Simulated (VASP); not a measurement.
# ScHg (Pm-3m) in VASP: a series of runs

The runs below take ScHg through single point, with PBEsol+D3(BJ), BLYP+D3(BJ).

All numbers are computed with VASP 6.6.1; they aren't measurements. Logs are shortened: lines on timing, memory, paths and dates and some standing lists are left out, and cuts for length are marked.

### Step 1. The cell of the first run

Symmetry: Pm-3m, No. 221, cubic system. The conventional cell has a = 3.417 Å, b = 3.417 Å, c = 3.417 Å, α = 90.00°, β = 90.00°, γ = 90.00°. Sc (site symmetry m-3m) has 8 Hg at 2.96 Å and 6 Sc at 3.42 Å within 3.9 Å. Within 3.9 Å of Hg (site symmetry m-3m) lie 8 Sc at 2.96 Å and 6 Hg at 3.42 Å.

### Step 2. Single point, PBEsol+D3(BJ)

Input file INCAR:

```
PREC = Accurate ; ENCUT = 500
EDIFF = 1E-6 ; ISMEAR = 0
SIGMA = 0.05 ; LREAL = False
LASPH = True ; NELM = 120
ALGO = Normal ; ISIF = 2
LWAVE = False ; LCHARG = True
GGA = PS ; IVDW = 12
LELF = True ; LVHAR = True
NBANDS = 18 ; GGA_COMPAT = False
```

Input file KPOINTS:

```
regular mesh
0
Gamma
  6 6 6
```

Input file POSCAR:

```
ScHg
1.0
    3.4169736104      0.0000000000      0.0000000000
    0.0000000000      3.4169736104      0.0000000000
    0.0000000000      0.0000000000      3.4169736104
Sc Hg
1 1
Direct
    0.5000000000      0.5000000000      0.5000000000
    0.0000000000      0.0000000000      0.0000000000
```

Potentials or basis: VASP PAW PBE potentials, release 64 (Sc_sv, Hg).

Command:

```sh
> cat potpaw_PBE.64/Sc_sv/POTCAR potpaw_PBE.64/Hg/POTCAR > POTCAR
> mpirun -np 1 vasp_std > vasp.out
```

OUTCAR:

```text
PREC = Accurate
   ENCUT = 500
   EDIFF = 1E-6
   ISMEAR = 0
   LREAL = False
   LASPH = True
   NELM = 120
   ISIF = 2
   GGA = PS
   IVDW = 12
 IVDW          = 12

 ion  position               nearest neighbor table
   1  0.500  0.500  0.500-   2 2.96   2 2.96   2 2.96   2 2.96   2 2.96   2 2.96   2 2.96   2 2.96

   2  0.000  0.000  0.000-   1 2.96   1 2.96   1 2.96   1 2.96   1 2.96   1 2.96   1 2.96   1 2.96

  LATTYP: Found a simple cubic cell.
 ALAT       =     3.4169736104

  Lattice vectors:

 A1 = (   3.4169736104,   0.0000000000,   0.0000000000)
 A2 = (   0.0000000000,   3.4169736104,   0.0000000000)
 A3 = (   0.0000000000,   0.0000000000,   3.4169736104)

Analysis of symmetry for initial positions (statically):
=====================================================================
 Subroutine PRICEL returns:
 Original cell was already a primitive cell.

 Routine SETGRP: Setting up the symmetry group for a
 simple cubic supercell.

 Subroutine GETGRP returns: Found 48 space group operations
 (whereof 48 operations were pure point group operations)
 out of a pool of 48 trial point group operations.

The static configuration has the point symmetry O_h .

Analysis of symmetry for dynamics (positions and initial velocities):
=====================================================================
 Subroutine PRICEL returns:
 Original cell was already a primitive cell.

 Routine SETGRP: Setting up the symmetry group for a
 simple cubic supercell.

 Subroutine GETGRP returns: Found 48 space group operations
 (whereof 48 operations were pure point group operations)
 out of a pool of 48 trial point group operations.

The dynamic configuration has the point symmetry O_h .

 Subroutine INISYM returns: Found 48 space group operations
 (whereof 48 operations are pure point group operations),
 and found     1 'primitive' translations

----------------------------------------------------------------------------------------

                                     Primitive cell

  volume of cell :      39.8956

  direct lattice vectors                    reciprocal lattice vectors
     3.416973610  0.000000000  0.000000000     0.292656635  0.000000000  0.000000000
     0.000000000  3.416973610  0.000000000     0.000000000  0.292656635  0.000000000
     0.000000000  0.000000000  3.416973610     0.000000000  0.000000000  0.292656635

  length of vectors
     3.416973610  3.416973610  3.416973610     0.292656635  0.292656635  0.292656635

[... 74 lines left out ...]
   NELM   =    120;   NELMIN=  2; NELMDL= -5     # of ELM steps
   EDIFF  = 0.1E-05   stopping-criterion for ELM
   LREAL  =      F    real-space projection
   EDIFFG = 0.1E-04   stopping-criterion for IOM
   NSW    =      0    number of steps for IOM
   IBRION =     -1    ionic relax: 0-MD 1-quasi-New 2-CG
   NFREE  =      0    steps in history (QN), initial steepest desc. (CG)
   ISIF   =      2    stress and relaxation
   ISYM   =      2    0-nonsym 1-usesym 2-fastsym
   POTIM  = 0.5000    time-step for ionic-motion
   TEBEG  =    0.0;   TEEND  =   0.0 temperature during run
   PSTRESS=    0.0 pullay stress
   NELECT =      23.0000    total number of electrons
   NUPDOWN=      -1.0000    fix difference up-down
   EMIN   =  10.00;   EMAX   =-10.00  energy-range for DOS
   EFERMI =   0.00;   METHOD = LEGACY
   ISMEAR =     0;   SIGMA  =   0.05  broadening in eV -4-tet -1-fermi 0-gaus
   EFERMI_NEDOS =   21; number of points for ismear=-14 and -15
   IALGO  =     38    algorithm
   IMIX   =      4    mixing-type and parameters
     AMIX     =   0.40;   BMIX     =  1.00
     AMIX_MAG =   1.60;   BMIX_MAG =  1.00
  volume/ion in A,a.u.               =      19.95       134.61
  Fermi-wavevector in a.u.,A,eV,Ry     =   1.362519  2.574787 25.258635  1.856457
  Thomas-Fermi vector in A             =   2.489001
   LORBIT       =      0    0 simple, 1 ext, 2 COOP (PROOUT), +10 PAW based schemes
   GGA     = PS    functional components
   LHFCALC =     F    Hartree Fock is set to
   AEXX    =    0.0000 exact exchange contribution
   IVDW    =    12    specifies the selected vdW correction
   LEPSILON=     F    determine dielectric tensor
   LRPA    =     F    only Hartree local field effects (RPA)
 non-spin polarized calculation
 Gauss-broadening in eV      SIGMA  =   0.05
  energy-cutoff  :      500.00
  volume of cell :       39.90
 maximum number of plane-waves:      1064
 NGX is ok and might be reduce to    28
   NGX = 13   NGY = 13   NGZ = 13

 number of electron      22.9999997 magnetization

 Free energy of the ion-electron system (eV)
  ---------------------------------------------------
  ext. energy  EPLUGINS =         0.00000000
  ---------------------------------------------------
  free energy    TOTEN  =        -8.25409566 eV

  energy without entropy =       -8.24971959  energy(sigma->0) =       -8.25190762

 E-fermi :   4.9655     XC(G=0): -11.4548

 val. band max:        4.9448476012   @ k =   0.1667   0.0000   0.0000
 cond. band min:       5.0017753935   @ k =   0.1667   0.1667   0.0000
 fundamental gap:      0.0569277923
 Fermi energy:         4.9654781064

 k-point     1 :       0.0000    0.0000    0.0000
  band No.  band energies     occupation
      1     -44.8752      2.00000
      2     -23.5376      2.00000
      3     -23.5376      2.00000
      4     -23.5376      2.00000
      5      -4.0860      2.00000
      6      -3.3873      2.00000
[... 397 lines left out ...]
      5      -3.1008      2.00000
      6      -3.1008      2.00000
[... 10 lines left out ...]
     17      10.6572      0.00000
     18      10.6572      0.00000

------------------------ aborting loop because EDIFF is reached ----------------------------------------

 Edisp (eV)   -0.99053

 E8    (eV) :    -0.6888

  FORCE on cell =-STRESS in cart. coord.  units (eV):
  Direction    XX          YY          ZZ          XY          YZ          ZX
  --------------------------------------------------------------------------------------
  -------------------------------------------------------------------------------------
  Total       0.04817     0.04817     0.04817     0.00000     0.00000    -0.00000
  in kB       1.93454     1.93454     1.93454     0.00000     0.00000    -0.00000
  external pressure =        1.93 kB  Pullay stress =        0.00 kB

 VOLUME and BASIS-vectors are now :
 -----------------------------------------------------------------------------
  energy-cutoff  :      500.00
  volume of cell :       39.90
      direct lattice vectors                 reciprocal lattice vectors
     3.416973610  0.000000000  0.000000000     0.292656635  0.000000000  0.000000000
     0.000000000  3.416973610  0.000000000     0.000000000  0.292656635  0.000000000
     0.000000000  0.000000000  3.416973610     0.000000000  0.000000000  0.292656635

 POSITION                                       TOTAL-FORCE (eV/Angst)
 -----------------------------------------------------------------------------------
      1.70849      1.70849      1.70849         0.000000      0.000000      0.000000
      0.00000      0.00000      0.00000         0.000000      0.000000      0.000000
 -----------------------------------------------------------------------------------
    total drift:                                0.000000      0.000000      0.000000

  FREE ENERGIE OF THE ION-ELECTRON SYSTEM (eV)
  ---------------------------------------------------
  free  energy   TOTEN  =        -9.2446228020 eV

  energy  without entropy=       -9.2402467304  energy(sigma->0) =       -9.24243477
```

OSZICAR:

```text
N       E                     dE             d eps       ncg     rms          rms(c)
DAV:   1     0.245210676559E+03    0.24521E+03   -0.11546E+04   728   0.130E+03
DAV:   2     0.127374671244E+01   -0.24394E+03   -0.23865E+03   736   0.411E+02
DAV:   3    -0.914285153361E+01   -0.10417E+02   -0.10059E+02   942   0.104E+02
DAV:   4    -0.930865648607E+01   -0.16580E+00   -0.16511E+00   984   0.122E+01
DAV:   5    -0.931022315630E+01   -0.15667E-02   -0.15665E-02   952   0.108E+00    0.799E+00
DAV:   6    -0.836733697650E+01    0.94289E+00   -0.20567E+00   938   0.163E+01    0.324E+00
DAV:   7    -0.826304798499E+01    0.10429E+00   -0.35661E-01   944   0.597E+00    0.180E+00
DAV:   8    -0.825454150108E+01    0.85065E-02   -0.15162E-02   884   0.150E+00    0.320E-01
DAV:   9    -0.825407358167E+01    0.46792E-03   -0.14446E-03  1086   0.388E-01    0.394E-02
DAV:  10    -0.825409770978E+01   -0.24128E-04   -0.15729E-04   936   0.150E-01    0.379E-02
DAV:  11    -0.825409580528E+01    0.19045E-05   -0.28094E-05   932   0.641E-02    0.645E-03
DAV:  12    -0.825409565812E+01    0.14717E-06   -0.31942E-07   404   0.677E-03
   1 F= -.92446228E+01 E0= -.92424348E+01  d E =-.437607E-02
```

Wall time 37 s (1 thread of Intel Xeon 8259CL, shared host); peak memory 0.17 GiB.

Results:

```
Free energy                : -9.2446 eV
Pressure                   : 0.2 GPa
Band gap on the k mesh     : zero (an odd number of electrons rules out a gap without spin polarisation)
Dispersion energy per atom : -0.495 eV
```

Caveat: the PAW data sets were made with another functional, which shifts forces and pressure a little; spin-orbit coupling is left out, which moves the levels of the heavy elements.

### Step 3. Single point, BLYP+D3(BJ)

This run uses another cell than the first one, of 20.62 Å³/atom.

Input file INCAR:

```
AGGAC = 1.0
AGGAX = 1.0
ALDAC = 0.0
ALDAX = 1.0
ALGO = Normal
EDIFF = 1E-6
ENCUT = 500
GGA = B5
GGA_COMPAT = False
ISIF = 2
ISMEAR = 0
IVDW = 12
LASPH = True
LCHARG = False
LREAL = False
LWAVE = False
NBANDS = 18
NELM = 120
PREC = Accurate
SIGMA = 0.05
VDW_A1 = 0.4298
VDW_A2 = 4.2359
VDW_S6 = 1.0
VDW_S8 = 2.6996
```

Input file KPOINTS:

```
k-points
0
Gamma
  6 6 6
```

Input file POSCAR:

```
ScHg
1.0
    3.4548600125      0.0000000000      0.0000000000
    0.0000000000      3.4548600125      0.0000000000
    0.0000000000      0.0000000000      3.4548600125
Sc Hg
1 1
Direct
    0.5000000000      0.5000000000      0.5000000000
    0.0000000000      0.0000000000      0.0000000000
```

Potentials or basis: VASP PAW PBE potentials, release 64 (Sc_sv, Hg).

Command:

```sh
> cat potpaw_PBE.64/Sc_sv/POTCAR potpaw_PBE.64/Hg/POTCAR > POTCAR
> mpirun -np 1 vasp_std > vasp.out
```

OUTCAR:

```text
EDIFF = 1E-6
   ENCUT = 500
   GGA = B5
   ISIF = 2
   ISMEAR = 0
   IVDW = 12
   LASPH = True
   LREAL = False
   NELM = 120
   PREC = Accurate
 IVDW          = 12

 ion  position               nearest neighbor table
   1  0.500  0.500  0.500-   2 2.99   2 2.99   2 2.99   2 2.99   2 2.99   2 2.99   2 2.99   2 2.99

   2  0.000  0.000  0.000-   1 2.99   1 2.99   1 2.99   1 2.99   1 2.99   1 2.99   1 2.99   1 2.99

  LATTYP: Found a simple cubic cell.
 ALAT       =     3.4548600125

  Lattice vectors:

 A1 = (   3.4548600125,   0.0000000000,   0.0000000000)
 A2 = (   0.0000000000,   3.4548600125,   0.0000000000)
 A3 = (   0.0000000000,   0.0000000000,   3.4548600125)

Analysis of symmetry for initial positions (statically):
=====================================================================
 Subroutine PRICEL returns:
 Original cell was already a primitive cell.

 Routine SETGRP: Setting up the symmetry group for a
 simple cubic supercell.

 Subroutine GETGRP returns: Found 48 space group operations
 (whereof 48 operations were pure point group operations)
 out of a pool of 48 trial point group operations.
[... 155 lines left out ...]
  free energy    TOTEN  =        -5.67888620 eV

  energy without entropy =       -5.67475462  energy(sigma->0) =       -5.67682041

 E-fermi :   5.3790     XC(G=0): -10.5654

 val. band max:        5.3580555357   @ k =   0.1667   0.0000   0.0000
 cond. band min:       5.4218593605   @ k =   0.1667   0.1667   0.0000
 fundamental gap:      0.0638038247
 Fermi energy:         5.3790186562

 k-point     1 :       0.0000    0.0000    0.0000
  band No.  band energies     occupation
      1     -44.6928      2.00000
      2     -23.4077      2.00000
      3     -23.4077      2.00000
      4     -23.4077      2.00000
      5      -3.4063      2.00000
      6      -2.9209      2.00000
[... 397 lines left out ...]
      5      -2.6729      2.00000
      6      -2.6729      2.00000
[... 10 lines left out ...]
     17      11.1730      0.00000
     18      11.1730      0.00000

------------------------ aborting loop because EDIFF is reached ----------------------------------------

 Edisp (eV)   -2.26783

 E8    (eV) :    -1.7213

  FORCE on cell =-STRESS in cart. coord.  units (eV):
  Direction    XX          YY          ZZ          XY          YZ          ZX
  --------------------------------------------------------------------------------------
  -------------------------------------------------------------------------------------
  Total       0.12768     0.12768     0.12768     0.00000    -0.00000     0.00000
  in kB       4.96083     4.96083     4.96083     0.00000    -0.00000     0.00000
  external pressure =        4.96 kB  Pullay stress =        0.00 kB

 VOLUME and BASIS-vectors are now :
 -----------------------------------------------------------------------------
  energy-cutoff  :      500.00
  volume of cell :       41.24
      direct lattice vectors                 reciprocal lattice vectors
     3.454860013  0.000000000  0.000000000     0.289447328  0.000000000  0.000000000
     0.000000000  3.454860013  0.000000000     0.000000000  0.289447328  0.000000000
     0.000000000  0.000000000  3.454860013     0.000000000  0.000000000  0.289447328

 POSITION                                       TOTAL-FORCE (eV/Angst)
 -----------------------------------------------------------------------------------
      1.72743      1.72743      1.72743         0.000000      0.000000      0.000000
      0.00000      0.00000      0.00000         0.000000      0.000000      0.000000
 -----------------------------------------------------------------------------------
    total drift:                                0.000000      0.000000      0.000000

  FREE ENERGIE OF THE ION-ELECTRON SYSTEM (eV)
  ---------------------------------------------------
  free  energy   TOTEN  =        -7.9467159151 eV

  energy  without entropy=       -7.9425843372  energy(sigma->0) =       -7.94465013
```

stdout:

```text
POSCAR found type information on POSCAR ScHg
 POSCAR found :  2 types and       2 ions
 scaLAPACK will be used
 -----------------------------------------------------------------------------
|                                                                             |
|                                                                             |
|     You enforced a specific xc type in the INCAR file but a different       |
|     I HOPE YOU KNOW WHAT YOU ARE DOING!                                     |
|                                                                             |
 -----------------------------------------------------------------------------

 LDA part: xc-table for (Slater(with rela. corr.)+VWN5), standard interpolation
 POSCAR, INCAR and KPOINTS ok, starting setup
 FFT: planning ... GRIDC
 FFT: planning ... GRID_SOFT
 FFT: planning ... GRID
 WAVECAR not read
 entering main loop
```

Wall time 57 s (1 thread of Intel Xeon 8259CL, shared host); peak memory 0.17 GiB.

Results:

* Free energy: -7.9467 eV
* Pressure: 0.5 GPa
* Band gap on the k mesh: zero (an odd number of electrons rules out a gap without spin polarisation)
* Dispersion energy per atom: -1.134 eV

Levels at points of the mesh, in eV from the Fermi level:
| k point | band 10 | band 11 | band 12 | band 13 | band 14 | band 15 |
| --- | --- | --- | --- | --- | --- | --- |
| (0.00, 0.00, 0.00) | -7.43 | 0.21 | 0.21 | 2.27 | 2.27 | 2.27 |
| (0.50, 0.00, 0.00) | -5.24 | -3.88 | -0.14 | 0.60 | 0.60 | 2.04 |
| (0.50, 0.50, 0.00) | -4.28 | -0.96 | -0.96 | 0.51 | 1.88 | 1.88 |
| (0.50, 0.50, 0.50) | -1.94 | -1.94 | -1.94 | -1.06 | 2.79 | 2.79 |

Caveat: the PAW data sets were made with another functional, which shifts forces and pressure a little; spin-orbit coupling is left out, which moves the levels of the heavy elements.
